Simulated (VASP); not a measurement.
# CeAl (Pm-3m) in VASP: notebook

The runs below take CeAl through single point, electric field gradients, with LDA.

Program: VASP 6.6.1. These are calculated values, not measurements. Logs are shortened: lines on timing, memory, paths and dates and some standing lists are left out, and cuts for length are marked.

### Step 1. The cell of the first run

Symmetry: Pm-3m, No. 221, cubic system. The conventional cell has a = 3.673 Å, b = 3.673 Å, c = 3.673 Å, α = 90.00°, β = 90.00°, γ = 90.00°. Ce (site symmetry m-3m) has 8 Al at 3.18 Å and 6 Ce at 3.67 Å within 4.2 Å. Al (site symmetry m-3m) has 8 Ce at 3.18 Å and 6 Al at 3.67 Å within 4.2 Å.

### Step 2. Single point, LDA, collinear spin, ferromagnetic start

POSCAR

```
CeAl
1.0
    3.6733590000      0.0000000000      0.0000000000
    0.0000000000      3.6733590000      0.0000000000
    0.0000000000      0.0000000000      3.6733590000
Ce Al
1 1
Direct
    0.5000000000      0.5000000000      0.5000000000
    0.0000000000      0.0000000000      0.0000000000
```

INCAR.step1

```
PREC = Accurate ; ENCUT = 520
EDIFF = 1E-6 ; ISMEAR = -1
SIGMA = 0.08 ; LREAL = False
LASPH = True ; NELM = 150
ALGO = Normal ; ISIF = 2
LWAVE = False ; LCHARG = True
ISPIN = 2 ; MAGMOM = 1 0
LMAXMIX = 6 ; GGA = CA
NBANDS = 18
```

KPOINTS.step1

```
Automatic mesh
0
Gamma
  11 11 11
```

INCAR.step2

```
PREC = Accurate ; ENCUT = 520
EDIFF = 1E-6 ; ISMEAR = -5
SIGMA = 0.08 ; LREAL = False
LASPH = True ; NELM = 150
ALGO = Normal ; ISIF = 2
LWAVE = False ; LCHARG = False
ISPIN = 2 ; MAGMOM = 1 0
LORBIT = 10 ; LMAXMIX = 6
GGA = CA ; NEDOS = 1001
ICHARG = 11
```

KPOINTS.step2

```
Automatic mesh
0
Gamma
  17 17 17
```

Potentials or basis: VASP PAW LDA potentials, release 64 (Ce, Al).

The run is started by

```sh
$ cat potpaw_LDA.64/Ce/POTCAR potpaw_LDA.64/Al/POTCAR > POTCAR
$ cp INCAR.step1 INCAR
$ cp KPOINTS.step1 KPOINTS
$ mpirun -np 1 vasp_std > vasp.out
$ cp INCAR.step2 INCAR
$ cp KPOINTS.step2 KPOINTS
$ mpirun -np 1 vasp_std > vasp.out
```

OUTCAR:

```text
PREC = Accurate
   ENCUT = 520
   EDIFF = 1E-6
   ISMEAR = -5
   LREAL = False
   LASPH = True
   NELM = 150
   ISIF = 2
   ISPIN = 2
   LORBIT = 10
   GGA = CA
   ICHARG = 11

 ion  position               nearest neighbor table
   1  0.500  0.500  0.500-   2 3.18   2 3.18   2 3.18   2 3.18   2 3.18   2 3.18   2 3.18   2 3.18

   2  0.000  0.000  0.000-   1 3.18   1 3.18   1 3.18   1 3.18   1 3.18   1 3.18   1 3.18   1 3.18

  LATTYP: Found a simple cubic cell.
 ALAT       =     3.6733590000

  Lattice vectors:

 A1 = (   3.6733590000,   0.0000000000,   0.0000000000)
 A2 = (   0.0000000000,   3.6733590000,   0.0000000000)
 A3 = (   0.0000000000,   0.0000000000,   3.6733590000)

Analysis of symmetry for initial positions (statically):
=====================================================================
 Subroutine PRICEL returns:
 Original cell was already a primitive cell.

 Routine SETGRP: Setting up the symmetry group for a
 simple cubic supercell.

 Subroutine GETGRP returns: Found 48 space group operations
 (whereof 48 operations were pure point group operations)
 out of a pool of 48 trial point group operations.

The static configuration has the point symmetry O_h .

Analysis of symmetry for dynamics (positions and initial velocities):
=====================================================================
 Subroutine PRICEL returns:
 Original cell was already a primitive cell.

 Routine SETGRP: Setting up the symmetry group for a
 simple cubic supercell.

 Subroutine GETGRP returns: Found 48 space group operations
 (whereof 48 operations were pure point group operations)
 out of a pool of 48 trial point group operations.

The dynamic configuration has the point symmetry O_h .

Analysis of structural, dynamic, and magnetic symmetry:
=====================================================================
 Subroutine PRICEL returns:
 Original cell was already a primitive cell.

 Routine SETGRP: Setting up the symmetry group for a
 simple cubic supercell.

 Subroutine GETGRP returns: Found 48 space group operations
 (whereof 48 operations were pure point group operations)
 out of a pool of 48 trial point group operations.

The overall configuration has the point symmetry O_h .

 Subroutine INISYM returns: Found 48 space group operations
 (whereof 48 operations are pure point group operations),
 and found     1 'primitive' translations

----------------------------------------------------------------------------------------

                                     Primitive cell

  volume of cell :      49.5667

  direct lattice vectors                    reciprocal lattice vectors
     3.673359000  0.000000000  0.000000000     0.272230403  0.000000000  0.000000000
     0.000000000  3.673359000  0.000000000     0.000000000  0.272230403  0.000000000
     0.000000000  0.000000000  3.673359000     0.000000000  0.000000000  0.272230403

  length of vectors
     3.673359000  3.673359000  3.673359000     0.272230403  0.272230403  0.272230403

  position of ions in fractional coordinates (direct lattice)
     0.500000000  0.500000000  0.500000000
     0.000000000  0.000000000  0.000000000

  ion indices of the primitive-cell ions
   primitive index   ion index
                 1           1
                 2           2

----------------------------------------------------------------------------------------

 KPOINTS: Automatic mesh

Automatic generation of k-mesh.
 Grid dimensions read from file:
 generate k-points for:   17   17   17

 Generating k-lattice:

  Cartesian coordinates                     Fractional coordinates (reciprocal lattice)
     0.016013553  0.000000000  0.000000000     0.058823529  0.000000000  0.000000000
     0.000000000  0.016013553  0.000000000     0.000000000  0.058823529  0.000000000
     0.000000000  0.000000000  0.016013553     0.000000000  0.000000000  0.058823529

  Length of vectors
     0.016013553  0.016013553  0.016013553

  Shift w.r.t. Gamma in fractional coordinates (k-lattice)
     0.000000000  0.000000000  0.000000000

 TETIRR: Found   2433 inequivalent tetrahedra from    29478

 Subroutine IBZKPT returns following result:
[... 38 lines left out ...]
   NGXF,Y,Z  is equivalent  to a cutoff of  25.34, 25.34, 25.34 a.u.
 SYSTEM =  unknown system
   PREC   = accura    normal or accurate (medium, high low for compatibility)
   ISTART =      0    job   : 0-new  1-cont  2-samecut
   ICHARG =     11    charge: 1-file 2-atom 10-const
   ISPIN  =      2    spin polarized calculation?
   LNONCOLLINEAR =      F non collinear calculations
   LSORBIT =      F    spin-orbit coupling
   LASPH  =      T    aspherical Exc in radial PAW
   ENCUT  =  520.0 eV  38.22 Ry    6.18 a.u.   6.83  6.83  6.83*2*pi/ulx,y,z
   NELM   =    150;   NELMIN=  2; NELMDL=  0     # of ELM steps
   EDIFF  = 0.1E-05   stopping-criterion for ELM
   LREAL  =      F    real-space projection
   EDIFFG = 0.1E-04   stopping-criterion for IOM
   NSW    =      0    number of steps for IOM
   IBRION =     -1    ionic relax: 0-MD 1-quasi-New 2-CG
   NFREE  =      0    steps in history (QN), initial steepest desc. (CG)
   ISIF   =      2    stress and relaxation
   ISYM   =      2    0-nonsym 1-usesym 2-fastsym
   POTIM  = 0.5000    time-step for ionic-motion
   TEBEG  =    0.0;   TEEND  =   0.0 temperature during run
   PSTRESS=    0.0 pullay stress
   NELECT =      15.0000    total number of electrons
   NUPDOWN=      -1.0000    fix difference up-down
   EMIN   =  10.00;   EMAX   =-10.00  energy-range for DOS
   EFERMI =   0.00;   METHOD = LEGACY
   ISMEAR =    -5;   SIGMA  =   0.08  broadening in eV -4-tet -1-fermi 0-gaus
   EFERMI_NEDOS =   21; number of points for ismear=-14 and -15
   IALGO  =     38    algorithm
   IMIX   =      4    mixing-type and parameters
     AMIX     =   0.40;   BMIX     =  1.00
     AMIX_MAG =   1.60;   BMIX_MAG =  1.00
  volume/ion in A,a.u.               =      24.78       167.25
  Fermi-wavevector in a.u.,A,eV,Ry     =   1.099112  2.077020 16.436474  1.208047
  Thomas-Fermi vector in A             =   2.235501
   LORBIT       =     10    0 simple, 1 ext, 2 COOP (PROOUT), +10 PAW based schemes
   GGA     = CA    functional components
   LHFCALC =     F    Hartree Fock is set to
   AEXX    =    0.0000 exact exchange contribution
   IVDW    =     0    specifies the selected vdW correction
   LEPSILON=     F    determine dielectric tensor
   LRPA    =     F    only Hartree local field effects (RPA)
 spin polarized calculation
 Fermi weights with tetrahedron method with Bloechl corrections
  energy-cutoff  :      520.00
  volume of cell :       49.57
 maximum number of plane-waves:      1357
 NGX is ok and might be reduce to    28

 number of electron      15.0000001 magnetization       0.6935942

 Free energy of the ion-electron system (eV)
  ---------------------------------------------------
  ext. energy  EPLUGINS =         0.00000000
  ---------------------------------------------------
  free energy    TOTEN  =       -11.29778683 eV

  energy without entropy =      -11.29778683  energy(sigma->0) =      -11.29778683

 E-fermi :   7.2078     XC(G=0): -10.4348

 val. band max:        7.2232574387   @ k =   0.4118   0.0000   0.0000
 cond. band min:       7.1775159821   @ k =   0.1765   0.1765   0.1176
 fundamental gap:     -0.0457414567
 Fermi energy:         7.2077908538

 spin component 1

 k-point     1 :       0.0000    0.0000    0.0000
  band No.  band energies     occupation
      1     -27.3935      1.00000
      2      -9.9157      1.00000
      3      -9.9157      1.00000
      4      -9.9157      1.00000
      5       0.2169      1.00000
      6       5.9984      1.00000
      7       5.9984      1.00000
      8       7.2737      0.00000
      9       7.2737      0.00000
     10       7.2737      0.00000
     11       7.4122      0.00000
     12       7.4122      0.00000
[... 333 lines left out ...]
      1     -27.3158      1.00000
      2     -10.7574      1.00000
      3      -9.9406      1.00000
      4      -9.8183      1.00000
      5       2.8102      1.00000
      6       4.0700      1.00000
      7       6.8328      1.00000
      8       7.1516      1.05240
      9       7.3165      0.00000
     10       7.3646      0.00000
     11       7.4180      0.00000
     12       7.4308      0.00000

 [... further k-points ...]

 spin component 2

 k-point     1 :       0.0000    0.0000    0.0000
  band No.  band energies     occupation
      1     -27.1259      1.00000
      2      -9.6946      1.00000
      3      -9.6946      1.00000
      4      -9.6946      1.00000
      5       0.2684      1.00000
      6       6.1082      1.00000
      7       6.1082      1.00000
      8       7.6218      0.00000
      9       7.6218      0.00000
     10       7.6222      0.00000
     11       7.7170      0.00000
     12       7.7170      0.00000
[... 333 lines left out ...]
      1     -27.0468      1.00000
      2     -10.5509      1.00000
      3      -9.7195      1.00000
      4      -9.5950      1.00000
      5       2.8636      1.00000
      6       4.1438      1.00000
      7       7.0151      1.00000
      8       7.3244      0.00000
      9       7.6871      0.00000
     10       7.6884      0.00000
     11       7.7283      0.00000
     12       7.7632      0.00000

 [... further k-points ...]

------------------------ aborting loop because EDIFF is reached ----------------------------------------

  FORCE on cell =-STRESS in cart. coord.  units (eV):
  Direction    XX          YY          ZZ          XY          YZ          ZX
  --------------------------------------------------------------------------------------
  -------------------------------------------------------------------------------------
  Total       -3.8082482     -3.8082482     -3.8082482     -0.0000000      0.0000000     -0.0000000
  in kB     -123.0965016   -123.0965016   -123.0965016     -0.0000000      0.0000000     -0.0000000
  external PRESSURE =    -123.0965016 kB  Pullay stress =       0.0000000 kB

 VOLUME and BASIS-vectors are now :
 -----------------------------------------------------------------------------
  energy-cutoff  :      520.00
  volume of cell :       49.57
      direct lattice vectors                 reciprocal lattice vectors
     3.673359000  0.000000000  0.000000000     0.272230403  0.000000000  0.000000000
     0.000000000  3.673359000  0.000000000     0.000000000  0.272230403  0.000000000
     0.000000000  0.000000000  3.673359000     0.000000000  0.000000000  0.272230403

 POSITION                                       TOTAL-FORCE (eV/Angst)
 -----------------------------------------------------------------------------------
      1.83668      1.83668      1.83668         0.000000      0.000000      0.000000
      0.00000      0.00000      0.00000         0.000000      0.000000      0.000000
 -----------------------------------------------------------------------------------
    total drift:                                0.000000      0.000000      0.000000

  FREE ENERGIE OF THE ION-ELECTRON SYSTEM (eV)
  ---------------------------------------------------
  free  energy   TOTEN  =       -11.2977868303 eV

  energy  without entropy=      -11.2977868303  energy(sigma->0) =      -11.29778683

 total charge

# of ion       s       p       d       f       tot
--------------------------------------------------
    1        2.064   5.651   0.950   1.001   9.665
    2        0.485   0.340   0.000   0.000   0.825
--------------------------------------------------
tot          2.548   5.991   0.950   1.001  10.490

 magnetization (x)

# of ion       s       p       d       f       tot
--------------------------------------------------
    1        0.005  -0.001   0.052   0.530   0.587
    2       -0.001   0.005   0.000   0.000   0.004
--------------------------------------------------
tot          0.004   0.005   0.052   0.530   0.591
```

Run time: 5 min. Hardware: 1 thread of Intel Xeon Platinum 8259CL at 2.50GHz (Skylake/Cascade Lake), shared host; peak memory 0.3 GiB.

Results:

* Net moment: 0.69 μB per cell
* Site moments: Ce +0.59; Al +0.00 μB
* Valence electrons inside the program's atomic spheres: Ce 9.66; Al 0.82

Levels at points of the mesh, in eV from the Fermi level:
Spin up:
```csv
k point,band 6,band 7,band 8,band 9,band 10,band 11
"(0.00, 0.00, 0.00)",-1.21,-1.21,0.07,0.07,0.07,0.20
```
Spin down:
```
           k point  band 4  band 5  band 6  band 7  band 8  band 9  band 10  band 11
(0.00, 0.00, 0.00)  -16.90   -6.94   -1.10   -1.10    0.41    0.41     0.41     0.51
```

Caveat: the magnetic or orbital state may not be the lowest; spin-orbit coupling is left out, which moves the levels of the heavy elements; semilocal functionals describe open f shells poorly, which spoils levels, moments and volumes; tetrahedron occupations give inexact forces and stress in metals. The state reached can hang on the start; a lower one may exist.

### Step 3. Electric field gradients, LDA, collinear spin, ferromagnetic start (24.29 Å³/atom)

This run uses another cell than the first one, of 24.29 Å³/atom.

INCAR

```
PREC = Accurate ; ENCUT = 520
EDIFF = 1E-8 ; ISMEAR = -1
SIGMA = 0.08 ; LREAL = F
LASPH = T ; NELM = 150
ALGO = Normal ; ISIF = 2
LWAVE = F ; LCHARG = F
ISPIN = 2 ; MAGMOM = 1 0
LORBIT = 11 ; LMAXMIX = 6
LEFG = T ; NBANDS = 18
```

KPOINTS

```
regular mesh
0
Gamma
  11 11 11
```

POSCAR

```
CeAl
1.0
    3.6487048410      0.0000000000      0.0000000000
    0.0000000000      3.6487048410      0.0000000000
    0.0000000000      0.0000000000      3.6487048410
Ce Al
1 1
Direct
    0.5000000000      0.5000000000      0.5000000000
    0.0000000000      0.0000000000      0.0000000000
```

Potentials or basis: VASP PAW LDA potentials, release 64 (Ce, Al).

The run is started by

```sh
$ cat potpaw_LDA.64/Ce/POTCAR potpaw_LDA.64/Al/POTCAR > POTCAR
$ mpirun -np 1 vasp_std > vasp.out
```

OUTCAR:

```text
PREC = Accurate
   ENCUT = 520
   EDIFF = 1E-8
   ISMEAR = -1
   LREAL = F
   LASPH = T
   NELM = 150
   ISIF = 2
   ISPIN = 2
   LORBIT = 11

 ion  position               nearest neighbor table
   1  0.500  0.500  0.500-   2 3.16   2 3.16   2 3.16   2 3.16   2 3.16   2 3.16   2 3.16   2 3.16

   2  0.000  0.000  0.000-   1 3.16   1 3.16   1 3.16   1 3.16   1 3.16   1 3.16   1 3.16   1 3.16

  LATTYP: Found a simple cubic cell.
 ALAT       =     3.6487048410

  Lattice vectors:

 A1 = (   3.6487048410,   0.0000000000,   0.0000000000)
 A2 = (   0.0000000000,   3.6487048410,   0.0000000000)
 A3 = (   0.0000000000,   0.0000000000,   3.6487048410)

Analysis of symmetry for initial positions (statically):
=====================================================================
 Subroutine PRICEL returns:
 Original cell was already a primitive cell.

 Routine SETGRP: Setting up the symmetry group for a
 simple cubic supercell.

[... 1227 lines left out ...]
    total drift:                                0.000000      0.000000      0.000000

  FREE ENERGIE OF THE ION-ELECTRON SYSTEM (eV)
  ---------------------------------------------------
  free  energy   TOTEN  =       -11.3927324043 eV

  energy  without entropy=      -11.2563893154  energy(sigma->0) =      -11.32456086

 Electric field gradients (V/A^2)
---------------------------------------------------------------------
 ion       V_xx      V_yy      V_zz      V_xy      V_xz      V_yz
---------------------------------------------------------------------
   1      -0.000    -0.000     0.000     0.000     0.000    -0.000
   2      -0.000    -0.000     0.000     0.000     0.000     0.000
---------------------------------------------------------------------

 Electric field gradients after diagonalization (V/A^2)
 (convention: |V_zz| > |V_xx| > |V_yy|)
----------------------------------------------------------------------
 ion       V_xx      V_yy      V_zz     asymmetry (V_yy - V_xx)/ V_zz
----------------------------------------------------------------------
   1      -0.000    -0.000     0.000       0.597
   2      -0.000    -0.000     0.000       0.157
----------------------------------------------------------------------

           NMR quadrupolar parameters

 Cq : quadrupolar parameter    Cq=e*Q*V_zz/h
 eta: asymmetry parameters     (V_yy - V_xx)/ V_zz
 Q  : nuclear electric quadrupole moment in mb (millibarn)
----------------------------------------------------------------------
 ion       Cq(MHz)       eta       Q (mb)
----------------------------------------------------------------------
   1       0.000       0.597       1.000
   2       0.000       0.157       1.000
----------------------------------------------------------------------

 total charge

# of ion       s       p       d       f       tot
--------------------------------------------------
    1        2.063   5.649   0.956   1.056   9.724
    2        0.485   0.341   0.000   0.000   0.826
--------------------------------------------------
tot          2.548   5.989   0.956   1.056  10.550

 magnetization (x)

# of ion       s       p       d       f       tot
--------------------------------------------------
    1        0.003  -0.001   0.037   0.552   0.592
    2       -0.001   0.003   0.000   0.000   0.002
--------------------------------------------------
tot          0.002   0.003   0.037   0.552   0.594
```

OSZICAR:

```text
N       E                     dE             d eps       ncg     rms          rms(c)
DAV:   1     0.107357395503E+03    0.10736E+03   -0.57800E+03  4072   0.840E+02
[... 21 lines left out ...]
DAV:  23    -0.113927669047E+02    0.55815E-04   -0.20363E-05  4730   0.383E-02    0.129E+00
DAV:  24    -0.113927330229E+02    0.33882E-04   -0.41537E-05  4904   0.527E-02    0.347E-01
DAV:  25    -0.113927326058E+02    0.41705E-06   -0.27669E-06  5662   0.859E-03    0.127E-01
DAV:  26    -0.113927326198E+02   -0.13995E-07   -0.11005E-06  5420   0.787E-03    0.531E-02
DAV:  27    -0.113927324744E+02    0.14539E-06   -0.10243E-07  6404   0.229E-03    0.326E-02
DAV:  28    -0.113927324067E+02    0.67726E-07   -0.79366E-08  5638   0.218E-03    0.101E-02
DAV:  29    -0.113927324043E+02    0.23463E-08   -0.56345E-09  2686   0.573E-04
   1 F= -.11392732E+02 E0= -.11324561E+02  d E =-.136343E+00  mag=     0.6679
```

stdout:

```text
POSCAR found type information on POSCAR CeAl
 POSCAR found :  2 types and       2 ions
 scaLAPACK will be used
 LDA part: xc-table for (Slater(with rela. corr.)+CA(PZ))
 , standard interpolation
 POSCAR, INCAR and KPOINTS ok, starting setup
 FFT: planning ... GRIDC
 FFT: planning ... GRID_SOFT
 FFT: planning ... GRID
 WAVECAR not read
 entering main loop
ion   1

ion   2
```

Wall time 2.7 min (1 thread of Intel Xeon Platinum 8259CL at 2.50GHz (Skylake/Cascade Lake), shared host); peak memory 0.22 GiB.

Results:

- Free energy: -11.3927 eV
- Pressure: -2.6 GPa
- Net moment: 0.67 μB per cell
- Site moments: Ce +0.59; Al +0.00 μB
- Largest electric field gradient by atom: zero within the noise of the run
- Valence electrons inside the program's atomic spheres: Ce 9.72; Al 0.83

Caveat: the magnetic or orbital state may not be the lowest; spin-orbit coupling is left out, which moves the levels of the heavy elements; semilocal functionals describe open f shells poorly, which spoils levels, moments and volumes. The state reached can hang on the start; a lower one may exist.
